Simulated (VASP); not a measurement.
# KBr (Fm-3m) in VASP: single point with LDA

Aim: the single point of KBr with LDA.

Program: VASP 6.6.1. These are calculated values, not measurements. Logs are shortened: lines on timing, memory, paths and dates and some standing lists are left out, and cuts for length are marked.

**1. The cell of the first run**

The structure is cubic, space group Fm-3m (No. 225). Conventional cell: a = 6.600 Å, b = 6.600 Å, c = 6.600 Å, α = 90.00°, β = 90.00°, γ = 90.00°. Within 4.3 Å of K (site symmetry m-3m) lie 6 Br at 3.30 Å. Br (site symmetry m-3m) has 6 K at 3.30 Å within 4.3 Å.

**2. Single point, LDA, non-collinear spin, zero start, spin-orbit coupling**

The input, INCAR:

```
SYSTEM = KBr
PREC     = Accurate       ! precision mode
ENCUT    = 520            ! plane-wave cutoff, eV
EDIFF    = 1E-6           ! SCF threshold, eV
ISMEAR   = 0              ! smearing method
SIGMA    = 0.02           ! smearing width, eV
LREAL    = .FALSE.        ! projectors in reciprocal space
LASPH    = .TRUE.         ! aspherical terms in the spheres
NELM     = 150            ! most SCF steps
ALGO     = Normal         ! electronic algorithm
ISIF     = 2              ! what is computed and relaxed
LWAVE    = .FALSE.        ! write WAVECAR
LCHARG   = .FALSE.        ! write CHGCAR
LNONCOLLINEAR= .TRUE.         ! non-collinear magnetism
MAGMOM   = 0 0 0 0 0 0    ! initial moments
LORBIT   = 11             ! projections on sites
LSORBIT  = .TRUE.         ! spin-orbit coupling
GGA_COMPAT= .FALSE.      
LORBMOM  = .TRUE.       
NBANDS   = 28             ! bands
```

The input, KPOINTS:

```
Automatic mesh
0
G
  6 6 6
  0 0 0
```

The input, POSCAR:

```
KBr
1.0
    0.0000000000      3.3000000000      3.3000000000
    3.3000000000      0.0000000000      3.3000000000
    3.3000000000      3.3000000000      0.0000000000
K Br
1 1
Direct
    0.0000000000      0.0000000000      0.0000000000
    0.5000000000      0.5000000000      0.5000000000
```

Potentials or basis: VASP PAW LDA potentials, release 64 (K_sv, Br).

Run with:

```bash
> cat potpaw_LDA.64/K_sv/POTCAR potpaw_LDA.64/Br/POTCAR > POTCAR
> mpirun -np 1 vasp_ncl > vasp.out
```

OUTCAR:

```text
SYSTEM = KBr
   PREC = Accurate
   ENCUT = 520
   EDIFF = 1E-6
   ISMEAR = 0
   LREAL = .FALSE.
   LASPH = .TRUE.
   NELM = 150
   ISIF = 2
   LNONCOLLINEAR = .TRUE.
   LORBIT = 11
   LSORBIT = .TRUE.

 ion  position               nearest neighbor table
   1  0.000  0.000  0.000-   2 3.30   2 3.30   2 3.30   2 3.30   2 3.30   2 3.30
   2  0.500  0.500  0.500-   1 3.30   1 3.30   1 3.30   1 3.30   1 3.30   1 3.30

  LATTYP: Found a face centered cubic cell.
 ALAT       =     6.6000000000

  Lattice vectors:

 A1 = (   0.0000000000,   3.3000000000,   3.3000000000)
 A2 = (   3.3000000000,   0.0000000000,   3.3000000000)
 A3 = (   3.3000000000,   3.3000000000,   0.0000000000)

Analysis of symmetry for initial positions (statically):
=====================================================================
 Subroutine PRICEL returns:
 Original cell was already a primitive cell.

 Routine SETGRP: Setting up the symmetry group for a
 face centered cubic supercell.

 Subroutine GETGRP returns: Found 48 space group operations
 (whereof 48 operations were pure point group operations)
 out of a pool of 48 trial point group operations.

The static configuration has the point symmetry O_h .

Analysis of symmetry for dynamics (positions and initial velocities):
=====================================================================
 Subroutine PRICEL returns:
 Original cell was already a primitive cell.

 Routine SETGRP: Setting up the symmetry group for a
 face centered cubic supercell.

 Subroutine GETGRP returns: Found 48 space group operations
 (whereof 48 operations were pure point group operations)
 out of a pool of 48 trial point group operations.

The dynamic configuration has the point symmetry O_h .

Analysis of structural, dynamic, and magnetic symmetry:
=====================================================================
 Subroutine PRICEL returns:
 Original cell was already a primitive cell.

 Routine SETGRP: Setting up the symmetry group for a
 face centered cubic supercell.

 Subroutine GETGRP returns: Found 48 space group operations
 (whereof 48 operations were pure point group operations)
 out of a pool of 48 trial point group operations.

The overall configuration has the point symmetry O_h .

 Subroutine INISYM returns: Found 48 space group operations
 (whereof 48 operations are pure point group operations),
 and found     1 'primitive' translations

----------------------------------------------------------------------------------------

                                     Primitive cell

  volume of cell :      71.8740

  direct lattice vectors                    reciprocal lattice vectors
[... 659 lines left out ...]

  FREE ENERGIE OF THE ION-ELECTRON SYSTEM (eV)
  ---------------------------------------------------
  free  energy   TOTEN  =        -6.8290291047 eV

  energy  without entropy=       -6.8290291047  energy(sigma->0) =       -6.82902910

 orbital moment (x)

 # of ion     p       d       tot
 ----------------------------------------
  1         0.000   0.000   0.000
  2         0.000  -0.000  -0.000
 ----------------------------------------
            0.000   0.000   0.000

 orbital moment (y)

 # of ion     p       d       tot
 ----------------------------------------
  1         0.000  -0.000  -0.000
  2         0.000   0.000   0.000
 ----------------------------------------
            0.000  -0.000  -0.000

 orbital moment (z)

 # of ion     p       d       tot
 ----------------------------------------
  1         0.000   0.000   0.000
  2         0.000   0.000   0.000
 ----------------------------------------
            0.000   0.000   0.000

 Spin-Orbit-Coupling matrix elements

 Ion:    1  E_soc:     -0.0088592
 l=   1
     0.0000000    -0.0014753    -0.0014753
    -0.0014753     0.0000000    -0.0014753
    -0.0014753    -0.0014753     0.0000000
 l=   2
     0.0000000     0.0000002     0.0000000     0.0000002    -0.0000014
     0.0000002     0.0000000    -0.0000010     0.0000002    -0.0000003
     0.0000000    -0.0000010     0.0000000    -0.0000010     0.0000000
     0.0000002     0.0000002    -0.0000010     0.0000000    -0.0000003
    -0.0000014    -0.0000003     0.0000000    -0.0000003     0.0000000
 l=   3
     0.0000000     0.0000000     0.0000000     0.0000000     0.0000000     0.0000000     0.0000000
     0.0000000     0.0000000     0.0000000     0.0000000     0.0000000     0.0000000     0.0000000
     0.0000000     0.0000000     0.0000000     0.0000000     0.0000000     0.0000000     0.0000000
     0.0000000     0.0000000     0.0000000     0.0000000     0.0000000     0.0000000     0.0000000
     0.0000000     0.0000000     0.0000000     0.0000000     0.0000000     0.0000000     0.0000000
     0.0000000     0.0000000     0.0000000     0.0000000     0.0000000     0.0000000     0.0000000
     0.0000000     0.0000000     0.0000000     0.0000000     0.0000000     0.0000000     0.0000000

 Ion:    2  E_soc:     -0.0546815
 l=   1
     0.0000000    -0.0091133    -0.0091133
    -0.0091133     0.0000000    -0.0091133
    -0.0091133    -0.0091133     0.0000000
 l=   2
     0.0000000    -0.0000001     0.0000000    -0.0000001    -0.0000002
    -0.0000001     0.0000000    -0.0000001    -0.0000001    -0.0000000
     0.0000000    -0.0000001     0.0000000    -0.0000001     0.0000000
    -0.0000001    -0.0000001    -0.0000001     0.0000000    -0.0000000
    -0.0000002    -0.0000000     0.0000000    -0.0000000     0.0000000
 l=   3
     0.0000000     0.0000000     0.0000000     0.0000000     0.0000000     0.0000000     0.0000000
     0.0000000     0.0000000     0.0000000     0.0000000     0.0000000     0.0000000     0.0000000
     0.0000000     0.0000000     0.0000000     0.0000000     0.0000000     0.0000000     0.0000000
     0.0000000     0.0000000     0.0000000     0.0000000     0.0000000     0.0000000     0.0000000
     0.0000000     0.0000000     0.0000000     0.0000000     0.0000000     0.0000000     0.0000000
     0.0000000     0.0000000     0.0000000     0.0000000     0.0000000     0.0000000     0.0000000
     0.0000000     0.0000000     0.0000000     0.0000000     0.0000000     0.0000000     0.0000000

 total charge

# of ion       s       p       d       tot
------------------------------------------
    1        1.956   5.561   0.026   7.542
    2        1.600   3.276   0.001   4.877
--------------------------------------------------
tot          3.556   8.836   0.027  12.419

 magnetization (x)

# of ion       s       p       d       tot
------------------------------------------
    1        0.000   0.000   0.000   0.000
    2        0.000  -0.000   0.000  -0.000
--------------------------------------------------
tot          0.000  -0.000   0.000   0.000

 magnetization (y)

# of ion       s       p       d       tot
------------------------------------------
    1        0.000   0.000  -0.000   0.000
    2        0.000   0.000   0.000   0.000
--------------------------------------------------
tot          0.000   0.000  -0.000   0.000

 magnetization (z)

# of ion       s       p       d       tot
------------------------------------------
    1        0.000  -0.000   0.000   0.000
    2        0.000   0.000  -0.000   0.000
--------------------------------------------------
tot          0.000  -0.000   0.000   0.000
```

OSZICAR:

```text
N       E                     dE             d eps       ncg     rms          rms(c)
DAV:   1     0.116564813761E+03    0.11656E+03   -0.67179E+03   896   0.997E+02
DAV:   2     0.301357561624E+01   -0.11355E+03   -0.10616E+03  1080   0.280E+02
DAV:   3    -0.676388357018E+01   -0.97775E+01   -0.97186E+01  1432   0.689E+01
DAV:   4    -0.701262077801E+01   -0.24874E+00   -0.24791E+00  1300   0.107E+01
DAV:   5    -0.701941839437E+01   -0.67976E-02   -0.67968E-02  1268   0.140E+00    0.350E+00
DAV:   6    -0.685110623711E+01    0.16831E+00   -0.20760E-01  1068   0.235E+00    0.247E+00
DAV:   7    -0.682755597567E+01    0.23550E-01   -0.87363E-02  1136   0.161E+00    0.143E+00
DAV:   8    -0.682870727282E+01   -0.11513E-02   -0.13638E-02  1300   0.627E-01    0.717E-01
DAV:   9    -0.682898328529E+01   -0.27601E-03   -0.21258E-03  1032   0.354E-01    0.105E-01
DAV:  10    -0.682898840430E+01   -0.51190E-05   -0.16354E-04  1232   0.817E-02    0.398E-02
DAV:  11    -0.682902878763E+01   -0.40383E-04   -0.25516E-05  1020   0.360E-02    0.139E-02
DAV:  12    -0.682902910466E+01   -0.31703E-06   -0.15509E-06  1144   0.844E-03
   1 F= -.68290291E+01 E0= -.68290291E+01  d E =-.398518E-19  mag=     0.0000    -0.0000    -0.0000
```

stdout:

```text
POSCAR found type information on POSCAR K Br
 POSCAR found :  2 types and       2 ions
 scaLAPACK will be used
 LDA part: xc-table for (Slater(with rela. corr.)+CA(PZ))
 , standard interpolation
 POSCAR, INCAR and KPOINTS ok, starting setup
 FFT: planning ... GRIDC
 FFT: planning ... GRID_SOFT
 FFT: planning ... GRID
 WAVECAR not read
 entering main loop
```

Wall time 37 s (1 thread of AMD EPYC 9R45 (Zen 5), shared host); peak memory 0.28 GiB.

Results:

| Quantity | Value |
| --- | --- |
| Free energy | -6.8290 eV |
| Pressure | -1.6 GPa |
| Net moment | 0.00 μB per cell |
| Valence electrons inside the program's atomic spheres | K 7.54; Br 4.88 |

Moments on the atoms (μB; x, y, z):
```
K   0.00 0.00 0.00
Br  0.00 0.00 0.00
```
